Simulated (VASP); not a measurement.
# MnPbO3 (Pm-3m) in VASP: further runs

MnPbO3 is run at these levels: PBEsol; tasks: single point.

Program: VASP 6.6.1. These are calculated values, not measurements. Logs are shortened: lines on timing, memory, paths and dates and some standing lists are left out, and cuts for length are marked.

## (1) The cell of the first run

It takes space group Pm-3m (No. 221, cubic). The conventional cell has a = 3.915 Å, b = 3.915 Å, c = 3.915 Å, α = 90.00°, β = 90.00°, γ = 90.00°. Mn (site symmetry m-3m) has 6 O at 1.96 Å within 2.6 Å. Pb (site symmetry m-3m) has 12 O at 2.77 Å and 8 Mn at 3.39 Å within 3.6 Å. Within 2.6 Å of O (site symmetry 4/mmm) lie 2 Mn at 1.96 Å.

## (2) Single point, PBEsol, collinear spin, ferromagnetic start

INCAR reads:

```
  PREC = Accurate
  ENCUT = 520
  EDIFF = 1E-6
  ISMEAR = -1
  SIGMA = 0.15
  LREAL = False
  LASPH = True
  NELM = 150
  ALGO = Normal
  ISIF = 2
  LWAVE = False
  LCHARG = False
  ISPIN = 2
  MAGMOM = 2.8 0 0 0 0
  LORBIT = 11
  LMAXMIX = 4
  GGA = PS
  NBANDS = 34
```

KPOINTS reads:

```
regular mesh
0
Gamma
  4 4 4
```

POSCAR reads:

```
MnPbO3
1.0
    3.9146330000      0.0000000000      0.0000000000
    0.0000000000      3.9146330000      0.0000000000
    0.0000000000      0.0000000000      3.9146330000
Mn Pb O
1 1 3
Direct
    0.5000000000      0.5000000000      0.5000000000
    0.0000000000      0.0000000000      0.0000000000
    0.0000000000      0.5000000000      0.5000000000
    0.5000000000      0.0000000000      0.5000000000
    0.5000000000      0.5000000000      0.0000000000
```

Potentials or basis: VASP PAW PBE potentials, release 64 (Mn_pv, Pb_d, O).

Command:

```bash
> cat potpaw_PBE.64/Mn_pv/POTCAR potpaw_PBE.64/Pb_d/POTCAR potpaw_PBE.64/O/POTCAR > POTCAR
> mpirun -np 1 vasp_std > vasp.out
```

OUTCAR:

```text
PREC = Accurate
   ENCUT = 520
   EDIFF = 1E-6
   ISMEAR = -1
   LREAL = False
   LASPH = True
   NELM = 150
   ISIF = 2
   ISPIN = 2
   LORBIT = 11
   GGA = PS

 ion  position               nearest neighbor table
   1  0.500  0.500  0.500-   3 1.96   4 1.96   5 1.96   5 1.96   4 1.96   3 1.96   2 3.39   2 3.39
                             2 3.39   2 3.39   2 3.39   2 3.39   2 3.39   2 3.39
   2  0.000  0.000  0.000-   3 2.77   4 2.77   5 2.77   3 2.77   4 2.77   3 2.77   5 2.77   3 2.77
                             4 2.77   5 2.77   4 2.77   5 2.77   1 3.39   1 3.39   1 3.39   1 3.39
   3  0.000  0.500  0.500-   1 1.96   1 1.96   2 2.77   2 2.77   2 2.77   2 2.77
   4  0.500  0.000  0.500-   1 1.96   1 1.96   2 2.77   2 2.77   2 2.77   2 2.77
   5  0.500  0.500  0.000-   1 1.96   1 1.96   2 2.77   2 2.77   2 2.77   2 2.77

  LATTYP: Found a simple cubic cell.
 ALAT       =     3.9146330000

  Lattice vectors:

 A1 = (   3.9146330000,   0.0000000000,   0.0000000000)
 A2 = (   0.0000000000,   3.9146330000,   0.0000000000)
 A3 = (   0.0000000000,   0.0000000000,   3.9146330000)

Analysis of symmetry for initial positions (statically):
=====================================================================
 Subroutine PRICEL returns:
 Original cell was already a primitive cell.

 Routine SETGRP: Setting up the symmetry group for a
 simple cubic supercell.

 Subroutine GETGRP returns: Found 48 space group operations
 (whereof 48 operations were pure point group operations)
 out of a pool of 48 trial point group operations.

The static configuration has the point symmetry O_h .

Analysis of symmetry for dynamics (positions and initial velocities):
=====================================================================
 Subroutine PRICEL returns:
 Original cell was already a primitive cell.

 Routine SETGRP: Setting up the symmetry group for a
 simple cubic supercell.

 Subroutine GETGRP returns: Found 48 space group operations
 (whereof 48 operations were pure point group operations)
 out of a pool of 48 trial point group operations.

The dynamic configuration has the point symmetry O_h .

Analysis of structural, dynamic, and magnetic symmetry:
=====================================================================
 Subroutine PRICEL returns:
 Original cell was already a primitive cell.

 Routine SETGRP: Setting up the symmetry group for a
 simple cubic supercell.

 Subroutine GETGRP returns: Found 48 space group operations
[... 122 lines left out ...]
   IVDW    =     0    specifies the selected vdW correction
   LEPSILON=     F    determine dielectric tensor
   LRPA    =     F    only Hartree local field effects (RPA)
 spin polarized calculation
  energy-cutoff  :      520.00
  volume of cell :       59.99
 maximum number of plane-waves:      1640
 NGX is ok and might be reduce to    30
   NGX = 15   NGY = 15   NGZ = 15

 number of electron      44.9999970 magnetization       3.0379395

 Free energy of the ion-electron system (eV)
  ---------------------------------------------------
  ext. energy  EPLUGINS =         0.00000000
  ---------------------------------------------------
  free energy    TOTEN  =       -36.37640569 eV

  energy without entropy =      -36.24080604  energy(sigma->0) =      -36.30860587

 E-fermi :   6.0268     XC(G=0): -11.9462

 val. band max:        5.9722674622   @ k =   0.5000   0.2500   0.0000
 cond. band min:       6.1107989211   @ k =   0.2500   0.2500   0.0000
 fundamental gap:      0.1385314589
 Fermi energy:         6.0267952681

 spin component 1

 k-point     1 :       0.0000    0.0000    0.0000
  band No.  band energies     occupation
      1     -44.1424      1.00000
      2     -44.1424      1.00000
      3     -44.1424      1.00000
      4     -12.5262      1.00000
      5     -11.0319      1.00000
      6     -11.0319      1.00000
[... 359 lines left out ...]
     33      20.5021      0.00000
     34      24.7817      0.00000
 Fermi energy:         6.0267952681

 spin component 2

 k-point     1 :       0.0000    0.0000    0.0000
  band No.  band energies     occupation
      1     -40.9226      1.00000
      2     -40.9226      1.00000
      3     -40.9226      1.00000
      4     -12.4585      1.00000
      5     -10.9748      1.00000
      6     -10.9748      1.00000
[... 359 lines left out ...]
     33      20.8442      0.00000
     34      24.8641      0.00000

------------------------ aborting loop because EDIFF is reached ----------------------------------------

  FORCE on cell =-STRESS in cart. coord.  units (eV):
  Direction    XX          YY          ZZ          XY          YZ          ZX
  --------------------------------------------------------------------------------------
  -------------------------------------------------------------------------------------
  Total       -4.0201082     -4.0201082     -4.0201082      0.0000000      0.0000000      0.0000000
  in kB     -107.3680755   -107.3680755   -107.3680755      0.0000000      0.0000000      0.0000000
  external PRESSURE =    -107.3680755 kB  Pullay stress =       0.0000000 kB

 VOLUME and BASIS-vectors are now :
 -----------------------------------------------------------------------------
  energy-cutoff  :      520.00
  volume of cell :       59.99
      direct lattice vectors                 reciprocal lattice vectors
     3.914633000  0.000000000  0.000000000     0.255451788  0.000000000  0.000000000
     0.000000000  3.914633000  0.000000000     0.000000000  0.255451788  0.000000000
     0.000000000  0.000000000  3.914633000     0.000000000  0.000000000  0.255451788

 POSITION                                       TOTAL-FORCE (eV/Angst)
 -----------------------------------------------------------------------------------
      1.95732      1.95732      1.95732         0.000000      0.000000      0.000000
      0.00000      0.00000      0.00000         0.000000      0.000000      0.000000
      0.00000      1.95732      1.95732         0.000000      0.000000      0.000000
      1.95732      0.00000      1.95732         0.000000      0.000000      0.000000
      1.95732      1.95732      0.00000         0.000000      0.000000      0.000000
 -----------------------------------------------------------------------------------
    total drift:                                0.000000      0.000000     -0.000000

  FREE ENERGIE OF THE ION-ELECTRON SYSTEM (eV)
  ---------------------------------------------------
  free  energy   TOTEN  =       -36.3764056915 eV

  energy  without entropy=      -36.2408060432  energy(sigma->0) =      -36.30860587

 total charge

# of ion       s       p       d       tot
------------------------------------------
    1        0.304   6.373   4.857  11.533
    2        1.487   0.361   9.863  11.711
    3        1.569   3.367   0.000   4.935
    4        1.569   3.367   0.000   4.935
    5        1.569   3.367   0.000   4.935
--------------------------------------------------
tot          6.498  16.834  14.719  38.051

 magnetization (x)

# of ion       s       p       d       tot
------------------------------------------
    1        0.011   0.015   2.888   2.914
    2       -0.028   0.017   0.000  -0.011
    3        0.005  -0.001   0.000   0.003
    4        0.005  -0.001   0.000   0.003
    5        0.005  -0.001   0.000   0.003
--------------------------------------------------
tot         -0.003   0.028   2.889   2.913
```

stdout:

```text
POSCAR found type information on POSCAR MnPbO
 POSCAR found :  3 types and       5 ions
 scaLAPACK will be used
 -----------------------------------------------------------------------------
|                                                                             |
|                                                                             |
|     You enforced a specific xc type in the INCAR file but a different       |
|     I HOPE YOU KNOW WHAT YOU ARE DOING!                                     |
|                                                                             |
 -----------------------------------------------------------------------------

 LDA part: xc-table for (Slater+PW92), standard interpolation
 POSCAR, INCAR and KPOINTS ok, starting setup
 FFT: planning ... GRIDC
 FFT: planning ... GRID_SOFT
 FFT: planning ... GRID
 WAVECAR not read
 entering main loop
```

It took 49 s on 1 thread of Intel Xeon Platinum 8259CL at 2.50GHz (Skylake/Cascade Lake), shared host; peak memory 0.2 GiB.

What came out:

* Free energy: -36.3764 eV
* Pressure: -10.7 GPa
* Band gap on the k mesh: zero (filled and empty bands overlap)
* Net moment: 3.04 μB per cell
* Site moments: Mn +2.91; Pb -0.01; O +0.00 μB
* Valence electrons inside the program's atomic spheres: Mn 11.53; Pb 11.71; O 4.93

Caveat: the k points lie up to 0.40 Å⁻¹ apart; the PAW data sets were made with another functional, which shifts forces and pressure a little; spin-orbit coupling is left out, which moves the levels of the heavy elements; a cell with one magnetic atom can't hold antiferromagnetic order, which such compounds often take; semilocal functionals often make such compounds metallic where correlation or magnetic order opens a gap, which also shifts bond lengths. With open d or f shells a metallic result of PBEsol can be an artefact of self-interaction; +U or a hybrid may open a gap.

## (3) Single point, PBEsol, collinear spin, ferromagnetic start

INCAR reads:

```
SYSTEM = MnPbO3
ALGO = Normal ; EDIFF = 1E-6
ENCUT = 520 ; GGA = PS
ISIF = 2 ; ISMEAR = -1
ISPIN = 2 ; LASPH = .TRUE.
LCHARG = .FALSE. ; LMAXMIX = 4
LORBIT = 11 ; LREAL = .FALSE.
LWAVE = .FALSE. ; MAGMOM = 2.8 0 0 0 0
NBANDS = 34 ; NELM = 150
PREC = Accurate ; SIGMA = 0.15
```

KPOINTS reads:

```
k-points
0
G
  5 5 5
  0 0 0
```

POSCAR is that of step 2.

Potentials or basis: VASP PAW PBE potentials, release 64 (Mn_pv, Pb_d, O).

Command:

```bash
> cat potpaw_PBE.64/Mn_pv/POTCAR potpaw_PBE.64/Pb_d/POTCAR potpaw_PBE.64/O/POTCAR > POTCAR
> mpirun -np 1 vasp_std > vasp.out
```

Run time: 60 s. Hardware: 1 thread of Intel Xeon Platinum 8259CL at 2.50GHz (Skylake/Cascade Lake), shared host; peak memory 0.2 GiB.

The run converged. Its results:

```
Free energy                                           : -36.3756 eV
Pressure                                              : -10.9 GPa
Band gap on the k mesh                                : zero (filled and empty bands overlap)
Net moment                                            : 3.01 μB per cell
Site moments                                          : Mn +2.88; Pb -0.01; O +0.00 μB
Valence electrons inside the program's atomic spheres : Mn 11.53; Pb 11.71; O 4.93
```

Levels at points of the mesh, in eV from the Fermi level:
Spin up:
| k point | band 21 | band 22 | band 23 | band 24 | band 25 | band 26 | band 27 | band 28 |
| --- | --- | --- | --- | --- | --- | --- | --- | --- |
| (0.00, 0.00, 0.00) | -1.78 | -1.47 | -1.47 | -1.47 | -0.92 | -0.92 | 7.51 | 7.51 |
Spin down:
```tsv
k point	band 19	band 20	band 21	band 22	band 23	band 24
(0.00, 0.00, 0.00)	-1.49	-1.49	-1.49	0.55	0.55	0.55
```

Caveat: the PAW data sets were made with another functional, which shifts forces and pressure a little; spin-orbit coupling is left out, which moves the levels of the heavy elements; a cell with one magnetic atom can't hold antiferromagnetic order, which such compounds often take; semilocal functionals often make such compounds metallic where correlation or magnetic order opens a gap, which also shifts bond lengths. With open d or f shells a metallic result of PBEsol can be an artefact of self-interaction; +U or a hybrid may open a gap.

## (4) Single point, PBEsol, collinear spin, ferromagnetic start

INCAR reads:

```
  PREC = Accurate
  ENCUT = 520
  EDIFF = 1E-6
  ISMEAR = -1
  SIGMA = 0.15
  LREAL = False
  LASPH = True
  NELM = 150
  ALGO = Normal
  ISIF = 2
  LWAVE = False
  LCHARG = False
  ISPIN = 2
  MAGMOM = 2.8 0 0 0 0
  LORBIT = 11
  LMAXMIX = 4
  GGA = PS
  NBANDS = 34
```

KPOINTS reads:

```
regular mesh
0
Gamma
  6 6 6
```

POSCAR is that of step 3.

Command:

```bash
> cat potpaw_PBE.64/Mn_pv/POTCAR potpaw_PBE.64/Pb_d/POTCAR potpaw_PBE.64/O/POTCAR > POTCAR
> mpirun -np 1 vasp_std > vasp.out
```

Wall time 1.7 min (1 thread of Intel Xeon Platinum 8259CL at 2.50GHz (Skylake/Cascade Lake), shared host); peak memory 0.23 GiB.

The run converged. Its results:

- Free energy: -36.3673 eV
- Pressure: -11.0 GPa
- Band gap on the k mesh: zero (filled and empty bands overlap)
- Net moment: 3.02 μB per cell
- Site moments: Mn +2.87; Pb -0.01; O +0.01 μB
- Valence electrons inside the program's atomic spheres: Mn 11.53; Pb 11.72; O 4.93

Levels at points of the mesh, in eV from the Fermi level:
Spin up:
```tsv
k point	band 22	band 23	band 24	band 25	band 26	band 27
(0.00, 0.00, 0.00)	-1.50	-1.50	-1.50	-0.94	-0.94	7.49
(0.50, 0.00, 0.00)	-0.94	-0.56	-0.56	-0.26	1.32	2.80
(0.50, 0.50, 0.00)	-0.36	-0.36	0.09	0.33	3.45	4.91
(0.50, 0.50, 0.50)	-0.70	-0.70	-0.70	3.45	3.45	6.57
```
Spin down:
```
           k point  band 17  band 18  band 19  band 20  band 21  band 22  band 23  band 24  band 25  band 26
(0.00, 0.00, 0.00)    -1.69    -1.69    -1.51    -1.51    -1.51     0.51     0.51     0.51     1.39     1.39
(0.50, 0.00, 0.00)    -3.39    -1.92    -1.33    -1.33    -0.15     0.51     1.39     1.87     1.87     2.56
(0.50, 0.50, 0.00)    -3.29    -2.86    -2.86    -1.66    -0.52     1.91     1.91     2.16     2.41     4.92
(0.50, 0.50, 0.50)    -4.85    -4.85    -0.57    -0.57    -0.57     2.00     2.00     2.00     4.93     4.93
```

Caveat: the PAW data sets were made with another functional, which shifts forces and pressure a little; spin-orbit coupling is left out, which moves the levels of the heavy elements; a cell with one magnetic atom can't hold antiferromagnetic order, which such compounds often take; semilocal functionals often make such compounds metallic where correlation or magnetic order opens a gap, which also shifts bond lengths. With open d or f shells a metallic result of PBEsol can be an artefact of self-interaction; +U or a hybrid may open a gap.

## (5) Single point, PBEsol, collinear spin, ferromagnetic start

INCAR reads:

```
PREC = Accurate ; ENCUT = 520
EDIFF = 1E-6 ; ISMEAR = -1
SIGMA = 0.15 ; LREAL = F
LASPH = T ; NELM = 150
ALGO = Normal ; ISIF = 2
LWAVE = F ; LCHARG = F
ISPIN = 2 ; MAGMOM = 2.8 0 0 0 0
LORBIT = 11 ; LMAXMIX = 4
GGA = PS ; NBANDS = 34
```

KPOINTS reads:

```
regular mesh
0
Gamma
  7 7 7
```

POSCAR is that of step 4.

Command:

```bash
> cat potpaw_PBE.64/Mn_pv/POTCAR potpaw_PBE.64/Pb_d/POTCAR potpaw_PBE.64/O/POTCAR > POTCAR
> mpirun -np 1 vasp_std > vasp.out
```

It took 91 s on 1 thread of Intel Xeon Platinum 8259CL at 2.50GHz (Skylake/Cascade Lake), shared host; peak memory 0.23 GiB.

Results (log left out):

| Item | Value |
| --- | --- |
| Free energy | -36.3593 eV |
| Pressure | -11.0 GPa |
| Band gap on the k mesh | zero (filled and empty bands overlap) |
| Net moment | 3.01 μB per cell |
| Site moments | Mn +2.86; Pb -0.01; O +0.01 μB |
| Valence electrons inside the program's atomic spheres | Mn 11.53; Pb 11.72; O 4.93 |

Levels at points of the mesh, in eV from the Fermi level:
Spin up:
```
           k point  band 22  band 23  band 24  band 25  band 26  band 27
(0.00, 0.00, 0.00)    -1.51    -1.51    -1.51    -0.95    -0.95     7.48
```
Spin down:
```csv
k point,band 18,band 19,band 20,band 21,band 22,band 23,band 24,band 25
"(0.00, 0.00, 0.00)",-1.70,-1.52,-1.52,-1.52,0.48,0.48,0.48,1.36
```

Caveat: the PAW data sets were made with another functional, which shifts forces and pressure a little; spin-orbit coupling is left out, which moves the levels of the heavy elements; a cell with one magnetic atom can't hold antiferromagnetic order, which such compounds often take; semilocal functionals often make such compounds metallic where correlation or magnetic order opens a gap, which also shifts bond lengths. With open d or f shells a metallic result of PBEsol can be an artefact of self-interaction; +U or a hybrid may open a gap.

## (6) Summary

```tsv
k mesh	gap on the mesh (eV)	pressure (GPa)	moment (μB)
4 × 4 × 4	none	-10.7	3.04
5 × 5 × 5	none	-10.9	3.01
6 × 6 × 6	none	-11.0	3.02
7 × 7 × 7	none	-11.0	3.01
```

Alike in all rows: task single point; level PBEsol; potentials or basis VASP PAW PBE potentials, release 64 (Mn_pv, Pb_d, O); spin collinear, ferromagnetic start; cell as given; cutoff (eV) 520; smearing fermi-dirac 0.15 eV.

Caveats: some runs use coarse meshes; the PAW data sets were made with another functional, which shifts forces and pressure a little; spin-orbit coupling is left out, which moves the levels of the heavy elements; a cell with one magnetic atom can't hold antiferromagnetic order, which such compounds often take; semilocal functionals often make such compounds metallic where correlation or magnetic order opens a gap, which also shifts bond lengths.

Absolute energies hang on the potentials; compare differences alone.
